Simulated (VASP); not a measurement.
# A VASP study of MnO (Manganosite) (PBE + D3(BJ) + U): structure first, properties next, part 6 of 9

Aim: relax MnO (Manganosite), then compute properties on the relaxed cell. The start is a cell from a database of measured crystal structures.

VASP 6.6.1, plane waves and PAW; the level of theory is named at each step.

Still holding for the runs below: The magnetic order is the lowest of the few collinear ones that converged above; longer or canted patterns were not tried. The cell is doubled for it, so bands and modes from the zone boundary of the chemical cell fold onto Γ and the labels are those of the larger cell.

So far, gap on the k-mesh (eV): step 2 (magnetic order: ferromagnetic) 0.0660; step 3 (magnetic order: antiferromagnetic, q = (0, 0, 1/2)) 1.62; step 6 (full relaxation (PBE + D3(BJ) + U)) 1.60; step 7 (density, ELF and potential (PBE + D3(BJ) + U)) 1.60. The relaxed cell has a = 3.176, c = 7.593 Å (conventional setting).

## 8. Band structure (PBE + D3(BJ) + U)

Level of this step: PBE with D3(BJ), DFT+U (Mn d 3 eV), spin-polarised from an antiferromagnetic start; plane waves and PAW (Mn_pv, O) (VASP).

Levels along the symmetry lines show where the bands peak and cross; KPOINTS_OPT computes them in the converged potential.

INCAR reads:

```
SYSTEM = MnO
PREC = Accurate
ENCUT = 520
EDIFF = 1E-06
NELM = 100
ISMEAR = 0
SIGMA = 0.05
LREAL = .FALSE.
ALGO = Normal
GGA = PE
IVDW = 12
NBANDS = 35
ISPIN = 2
MAGMOM = 4.528 -4.528 0 0
LDAU = .TRUE.
LDAUTYPE = 2
LDAUL = 2 -1
LDAUU = 3 0
LDAUJ = 0 0
LDAUPRINT = 1
LASPH = .TRUE.
LMAXMIX = 4
LORBIT = 11
LWAVE = .FALSE.
LCHARG = .FALSE.
KPAR = 4
```

POSCAR reads:

```
MnO
1.0
    0.0000000000      2.2458326398      2.2458326398
    2.2458326398      0.0000000000      2.2458326398
    4.4195951179      4.4195951179      0.0720701617
Mn O
2 2
Direct
    0.0000000000      0.0000000000      0.0000000000
    0.0000000000      0.0000000000      0.5000000000
    0.5000000000      0.5000000000      0.2500000000
    0.5000000000      0.5000000000      0.7500000000
```

KPOINTS reads:

```
Automatic mesh
0
Gamma
9 9 9
0 0 0
```

KPOINTS_OPT reads:

```
Line mode
16
Line-mode
Reciprocal
  0.00000000   0.00000000   0.00000000 GAMMA
  0.00000000   0.50000000   0.50000000 L

  0.00000000   0.50000000   0.50000000 L
 -0.37708047   0.31145977   0.12291953 B1

 -0.31145977   0.31145977   0.50000000 B
  0.00000000   0.00000000   0.50000000 Z

  0.00000000   0.00000000   0.50000000 Z
  0.00000000   0.00000000   0.00000000 GAMMA

  0.00000000   0.00000000   0.00000000 GAMMA
 -0.34427012   0.34427012   0.00000000 X

 -0.34427012   0.31145977   0.31145977 Q
 -0.50000000   0.00000000   0.00000000 F

 -0.50000000   0.00000000   0.00000000 F
 -0.46718965   0.00000000   0.18854023 P1

 -0.46718965   0.00000000   0.18854023 P1
  0.00000000   0.00000000   0.50000000 Z

  0.00000000   0.50000000   0.50000000 L
  0.00000000   0.46718965   0.81145977 P
```

PAW data sets: Mn_pv and O (PBE family, release 64).

Command:

```
$ mpirun -np 4 vasp_std
```

The log of the run:

```text
[... set-up lines as in an earlier step ...]
 entering main loop
       N       E                     dE             d eps       ncg     rms          rms(c)
DAV:   1     0.442679877435E+03    0.44268E+03   -0.20377E+04 12132   0.133E+03
DAV:   2     0.490383780432E+00   -0.44219E+03   -0.41095E+03 12342   0.404E+02
DAV:   3    -0.335188132132E+02   -0.34009E+02   -0.33337E+02 13002   0.122E+02
DAV:   4    -0.340062714751E+02   -0.48746E+00   -0.48653E+00 12788   0.149E+01
DAV:   5    -0.340110384682E+02   -0.47670E-02   -0.47668E-02 12732   0.152E+00    0.196E+01
DAV:   6    -0.309443231517E+02    0.30667E+01   -0.13116E+01 13967   0.378E+01    0.186E+01
DAV:   7    -0.314864620866E+02   -0.54214E+00   -0.20980E+00 12404   0.164E+01    0.111E+01
DAV:   8    -0.314708831974E+02    0.15579E-01   -0.43424E-01 12614   0.415E+00    0.736E+00
DAV:   9    -0.314963189177E+02   -0.25436E-01   -0.52856E-02 12281   0.201E+00    0.845E-01
DAV:  10    -0.314956461560E+02    0.67276E-03   -0.82854E-03 12509   0.703E-01    0.181E-01
DAV:  11    -0.314958077853E+02   -0.16163E-03   -0.11139E-03 12614   0.239E-01    0.968E-02
DAV:  12    -0.314958407927E+02   -0.33007E-04   -0.31086E-05 12739   0.590E-02    0.385E-02
DAV:  13    -0.314958452443E+02   -0.44516E-05   -0.16825E-05 12532   0.356E-02    0.233E-02
DAV:  14    -0.314958592337E+02   -0.13989E-04   -0.28012E-06 11165   0.157E-02    0.417E-03
DAV:  15    -0.314958595113E+02   -0.27756E-06   -0.10347E-06  9982   0.643E-03
   1 F= -.32721201E+02 E0= -.32721201E+02  d E =-.247862E-18  mag=    -0.0000
 Start KPOINTS_OPT (optional k-point list driver)
k-point batch [1-85\144]
       N       E                     dE             ncg
DAV:   1    -0.531328240272E+03   -0.77571E+05    12148
DAV:   2    -0.367390945195E+05   -0.36208E+05    12323
DAV:   3    -0.394736460435E+05   -0.27346E+04    13300
DAV:   4    -0.395139259101E+05   -0.40280E+02    12948
DAV:   5    -0.395143591517E+05   -0.43324E+00    12954
DAV:   6    -0.395143708303E+05   -0.11679E-01    13477
DAV:   7    -0.395143712489E+05   -0.41855E-03    13381
DAV:   8    -0.395143712650E+05   -0.16132E-04    10513
DAV:   9    -0.395143712658E+05   -0.78301E-06     7256
k-point batch [86-144\144]
       N       E                     dE             ncg
DAV:   1     0.220584659855E+05   -0.79982E+05     8356
DAV:   2    -0.336844368406E+04   -0.25427E+05     8616
DAV:   3    -0.527141762366E+04   -0.19030E+04     8902
DAV:   4    -0.529942970787E+04   -0.28012E+02     8874
DAV:   5    -0.529971274429E+04   -0.28304E+00     8979
DAV:   6    -0.529971989515E+04   -0.71509E-02     9313
DAV:   7    -0.529972013516E+04   -0.24001E-03     9366
DAV:   8    -0.529972014371E+04   -0.85525E-05     7378
DAV:   9    -0.529972014417E+04   -0.46245E-06     5176
```

Run time: 2.5 min. Hardware: 4 MPI ranks of Intel Xeon Platinum 8375C at 2.90GHz (Ice Lake), shared host; peak memory 1.8 GiB; 8.8 min of CPU time.

From OUTCAR (step 8):

```text
   k-points           NKPTS =     85   k-points in BZ     NKDIM =     85   number of bands    NBANDS=     35

   NELECT =      38.0000    total number of electrons

atom =   1  type =  1  l = 2

 onsite density matrix

spin component  1

spin component  2

  0.0228  0.0002  0.0022  0.0002 -0.0000
  0.0002  0.0228  0.0011 -0.0002 -0.0019
  0.0022  0.0011  0.0870  0.0011 -0.0000
  0.0002 -0.0002  0.0011  0.0228  0.0019
 -0.0000 -0.0019 -0.0000  0.0019  0.0870

 occupancies and eigenvectors

  o =  0.0223  v =  0.0000  0.0000  0.0000  0.0000  0.0000 -0.5774  0.5774 -0.0000  0.5774  0.0000      0.0000  0.0000  0.0000  0.0000  0.0000  0.0000  0.0000  0.0000  0.0000  0.0000
  o =  0.0229  v =  0.0000  0.0000  0.0000  0.0000  0.0000 -0.4417 -0.8148  0.0223  0.3732 -0.0346      0.0000  0.0000  0.0000  0.0000  0.0000  0.0000  0.0000  0.0000  0.0000  0.0000
  o =  0.0229  v =  0.0000  0.0000  0.0000  0.0000  0.0000  0.6859 -0.0396 -0.0346  0.7255 -0.0223      0.0000  0.0000  0.0000  0.0000  0.0000  0.0000  0.0000  0.0000  0.0000  0.0000
  o =  0.0872  v =  0.0000  0.0000  0.0000  0.0000  0.0000  0.0335  0.0151  0.9976  0.0184  0.0558      0.0000  0.0000  0.0000  0.0000  0.0000  0.0000  0.0000  0.0000  0.0000  0.0000
  o =  0.0872  v =  0.0000  0.0000  0.0000  0.0000  0.0000 -0.0019 -0.0300 -0.0558  0.0281  0.9976      0.0000  0.0000  0.0000  0.0000  0.0000  0.0000  0.0000  0.0000  0.0000  0.0000
  o =  0.9318  v = -0.5774  0.5774  0.0000  0.5774 -0.0000  0.0000  0.0000  0.0000  0.0000  0.0000      0.0000  0.0000  0.0000  0.0000  0.0000  0.0000  0.0000  0.0000  0.0000  0.0000
  o =  0.9323  v =  0.7251  0.6876  0.0073  0.0375 -0.0038  0.0000  0.0000  0.0000  0.0000  0.0000      0.0000  0.0000  0.0000  0.0000  0.0000  0.0000  0.0000  0.0000  0.0000  0.0000
  o =  0.9323  v =  0.3753 -0.4403  0.0038  0.8156  0.0073  0.0000  0.0000  0.0000  0.0000  0.0000      0.0000  0.0000  0.0000  0.0000  0.0000  0.0000  0.0000  0.0000  0.0000  0.0000
  o =  0.9715  v =  0.0000  0.0058  0.0000 -0.0058  1.0000  0.0000  0.0000  0.0000  0.0000  0.0000      0.0000  0.0000  0.0000  0.0000  0.0000  0.0000  0.0000  0.0000  0.0000  0.0000
  o =  0.9715  v = -0.0067 -0.0034  1.0000 -0.0034 -0.0000  0.0000  0.0000  0.0000  0.0000  0.0000      0.0000  0.0000  0.0000  0.0000  0.0000  0.0000  0.0000  0.0000  0.0000  0.0000

atom =   2  type =  1  l = 2

 onsite density matrix

spin component  1

spin component  2

 occupancies and eigenvectors

  o =  0.0223  v = -0.5774  0.5774 -0.0000  0.5774 -0.0000  0.0000  0.0000  0.0000  0.0000  0.0000      0.0000  0.0000  0.0000  0.0000  0.0000  0.0000  0.0000  0.0000  0.0000  0.0000
  o =  0.0229  v = -0.1238  0.6364  0.0062 -0.7602  0.0406  0.0000  0.0000  0.0000  0.0000  0.0000      0.0000  0.0000  0.0000  0.0000  0.0000  0.0000  0.0000  0.0000  0.0000  0.0000
  o =  0.0229  v = -0.8064 -0.5104  0.0406 -0.2960 -0.0062  0.0000  0.0000  0.0000  0.0000  0.0000      0.0000  0.0000  0.0000  0.0000  0.0000  0.0000  0.0000  0.0000  0.0000  0.0000
  o =  0.0872  v =  0.0336  0.0167  0.9991  0.0169  0.0033  0.0000  0.0000  0.0000  0.0000  0.0000      0.0000  0.0000  0.0000  0.0000  0.0000  0.0000  0.0000  0.0000  0.0000  0.0000
  o =  0.0872  v = -0.0001 -0.0291 -0.0033  0.0290  0.9991  0.0000  0.0000  0.0000  0.0000  0.0000      0.0000  0.0000  0.0000  0.0000  0.0000  0.0000  0.0000  0.0000  0.0000  0.0000
  o =  0.9318  v =  0.0000  0.0000  0.0000  0.0000  0.0000 -0.5774  0.5774 -0.0000  0.5774 -0.0000      0.0000  0.0000  0.0000  0.0000  0.0000  0.0000  0.0000  0.0000  0.0000  0.0000
  o =  0.9323  v =  0.0000  0.0000  0.0000  0.0000  0.0000  0.7886  0.5775  0.0080  0.2111 -0.0021      0.0000  0.0000  0.0000  0.0000  0.0000  0.0000  0.0000  0.0000  0.0000  0.0000
  o =  0.9323  v =  0.0000  0.0000  0.0000  0.0000  0.0000  0.2115 -0.5772  0.0021  0.7887  0.0080      0.0000  0.0000  0.0000  0.0000  0.0000  0.0000  0.0000  0.0000  0.0000  0.0000
  o =  0.9715  v =  0.0000  0.0000  0.0000  0.0000  0.0000  0.0000  0.0058  0.0000 -0.0058  1.0000      0.0000  0.0000  0.0000  0.0000  0.0000  0.0000  0.0000  0.0000  0.0000  0.0000
  o =  0.9715  v =  0.0000  0.0000  0.0000  0.0000  0.0000 -0.0067 -0.0034  1.0000 -0.0034 -0.0000      0.0000  0.0000  0.0000  0.0000  0.0000  0.0000  0.0000  0.0000  0.0000  0.0000

 E-fermi :   6.3266

 spin component 1
 k-point     1 :       0.0000    0.0000    0.0000
  band No.  band energies     occupation
    ...
     15       4.0992      1.00000
     16       4.0992      1.00000
     17       4.2422      1.00000
     18       5.4353      1.00000
     19       5.4353      1.00000
     20       7.6305      0.00000
     21      10.2431      0.00000
     22      10.2620      0.00000
     23      10.2620      0.00000
     24      11.3628      0.00000
    ...

 k-point     2 :       0.1111    0.0000    0.0000
  band No.  band energies     occupation
    ...
     15       3.7694      1.00000
     16       4.0990      1.00000
     17       4.1752      1.00000
     18       5.6081      1.00000
     19       5.6132      1.00000
     20       8.3993      0.00000
     21       9.9965      0.00000
     22      10.3004      0.00000
     23      10.3590      0.00000
     24      11.0756      0.00000
    ...

 Edisp (eV)   -1.22534

  Total       0.01224     0.01224     0.01224    -0.00555     0.00555     0.00555
  in kB       0.44362     0.44362     0.44362    -0.20123     0.20123     0.20123
  external pressure =        0.44 kB  Pullay stress =        0.00 kB

 POSITION                                       TOTAL-FORCE (eV/Angst)
 -----------------------------------------------------------------------------------
      0.00000      0.00000      0.00000        -0.000000     -0.000000     -0.000000
      2.20980      2.20980      0.03604        -0.000000      0.000000      0.000000
      2.22782      2.22782      2.26385        -0.000000     -0.000000     -0.000000
      4.43761      4.43761      2.29989         0.000000      0.000000      0.000000
 -----------------------------------------------------------------------------------
    total drift:                                0.000000      0.000000     -0.000000

  FREE ENERGIE OF THE ION-ELECTRON SYSTEM (eV)
  ---------------------------------------------------
  free  energy   TOTEN  =       -32.7212013777 eV

  energy  without entropy=      -32.7212013777  energy(sigma->0) =      -32.72120138

[... 12 parts as in an earlier step ...]

[... 7 further parts left out ...]
```

Numbers from this step:

```
bands                             : 35
Fermi energy                      : 6.327 eV
pressure                          : 0.04436 GPa
least gap on mesh and path        : 1.581 eV
least direct gap on mesh and path : 2.195 eV
valence top at k                  : 0, 0, 0.5
```

Both spin channels agree. Electronic bands along the path, in eV, zero at the valence-band top; v1 is the highest filled band, c1 the lowest empty one:

| point | v4 | v3 | v2 | v1 | c1 | c2 | c3 | c4 |
| --- | --- | --- | --- | --- | --- | --- | --- | --- |
| Γ | -1.95 | -1.81 | -0.61 | -0.61 | 1.58 | 4.19 | 4.21 | 4.21 |
| 0.53 of the way | -1.80 | -1.69 | -0.53 | -0.42 | 3.47 | 4.03 | 4.52 | 4.66 |
| L | -2.11 | -1.67 | -0.47 | -0.21 | 3.14 | 4.82 | 5.05 | 5.20 |
| 0.53 of the way | -1.92 | -1.64 | -0.59 | -0.46 | 3.79 | 4.64 | 4.76 | 5.21 |
| B1 | -1.84 | -1.82 | -0.55 | -0.35 | 4.27 | 4.32 | 4.64 | 5.29 |
| jump to B | -1.84 | -1.82 | -0.55 | -0.35 | 4.27 | 4.32 | 4.64 | 5.29 |
| 0.47 of the way | -1.99 | -1.52 | -0.95 | -0.29 | 3.96 | 4.02 | 4.27 | 4.84 |
| Z | -2.61 | -2.02 | 0.00 | 0.00 | 3.45 | 3.97 | 4.14 | 4.14 |
| 0.47 of the way | -2.37 | -1.98 | -0.23 | -0.23 | 2.63 | 3.86 | 4.17 | 4.17 |
| Γ | -1.95 | -1.81 | -0.61 | -0.61 | 1.58 | 4.19 | 4.21 | 4.21 |
| 0.47 of the way | -1.83 | -1.57 | -0.76 | -0.21 | 3.86 | 4.08 | 4.21 | 4.85 |
| X | -1.85 | -1.78 | -0.55 | -0.38 | 4.29 | 4.42 | 4.52 | 5.33 |
| jump to Q | -1.85 | -1.78 | -0.55 | -0.38 | 4.29 | 4.42 | 4.52 | 5.33 |
| 0.53 of the way | -2.01 | -1.85 | -0.37 | -0.30 | 3.63 | 4.72 | 4.84 | 5.29 |
| F | -2.11 | -1.81 | -0.36 | -0.25 | 3.39 | 4.95 | 5.07 | 5.46 |
| 0.47 of the way | -2.11 | -1.79 | -0.36 | -0.28 | 3.38 | 4.93 | 5.07 | 5.29 |
| P1 | -2.10 | -1.75 | -0.37 | -0.35 | 3.35 | 4.85 | 5.06 | 5.17 |
| 0.47 of the way | -1.89 | -1.59 | -0.85 | -0.40 | 3.70 | 4.02 | 4.40 | 4.61 |
| Z | -2.61 | -2.02 | 0.00 | 0.00 | 3.45 | 3.97 | 4.14 | 4.14 |
| jump to L | -2.11 | -1.67 | -0.47 | -0.21 | 3.14 | 4.82 | 5.05 | 5.20 |
| 0.47 of the way | -2.11 | -1.68 | -0.45 | -0.26 | 3.20 | 4.83 | 5.06 | 5.18 |
| P | -2.10 | -1.75 | -0.37 | -0.35 | 3.35 | 4.85 | 5.06 | 5.17 |

Of the projections kept (Mn, O), the largest for each band there; the rest of the weight can lie on other orbitals:

| point | v4 | v3 | v2 | v1 | c1 | c2 | c3 | c4 |
| --- | --- | --- | --- | --- | --- | --- | --- | --- |
| Γ | O 0.97 | O 0.98 | Mn 0.67 | Mn 0.67 | Mn 0.58 | Mn 0.92 | Mn 0.99 | Mn 0.99 |
| L | Mn 1.00 | Mn 0.87 | Mn 0.69 | Mn 0.60 | Mn 0.91 | Mn 0.90 | Mn 0.99 | Mn 0.93 |
| B1 | Mn 0.81 | Mn 0.84 | Mn 0.70 | Mn 0.65 | Mn 0.94 | Mn 0.91 | Mn 0.93 | Mn 0.94 |
| B | Mn 0.81 | Mn 0.84 | Mn 0.70 | Mn 0.65 | Mn 0.94 | Mn 0.91 | Mn 0.93 | Mn 0.94 |
| Z | Mn 0.99 | Mn 0.80 | Mn 0.50 | Mn 0.50 | Mn 0.92 | O 0.59 | Mn 0.99 | Mn 0.99 |
| Γ | O 0.97 | O 0.98 | Mn 0.67 | Mn 0.67 | Mn 0.58 | Mn 0.92 | Mn 0.99 | Mn 0.99 |

The path finds the gap of the mesh within 0.02 eV, so the mesh comes close to both band edges.

[end of part 6 of 9]

[Lines on the potential files, build, host, timing and source positions are cut from VASP's logs without a mark.]

[Logs are printed without paths, hosts, clocks, repeated set-up lines and the standing remarks that a program may print on its own settings, such as how far it seeks lower states.]

[Hosts, paths, dates, database ids (printed as entryN), source tags and the programs' standing remarks are cut or masked in the printed files.]

[A measured line is paired with the nearest computed mode of its activity, which favours agreement.]

[In band tables of VASP the shares of atoms and orbitals are scaled to a sum of 1 inside the atoms' spheres.]
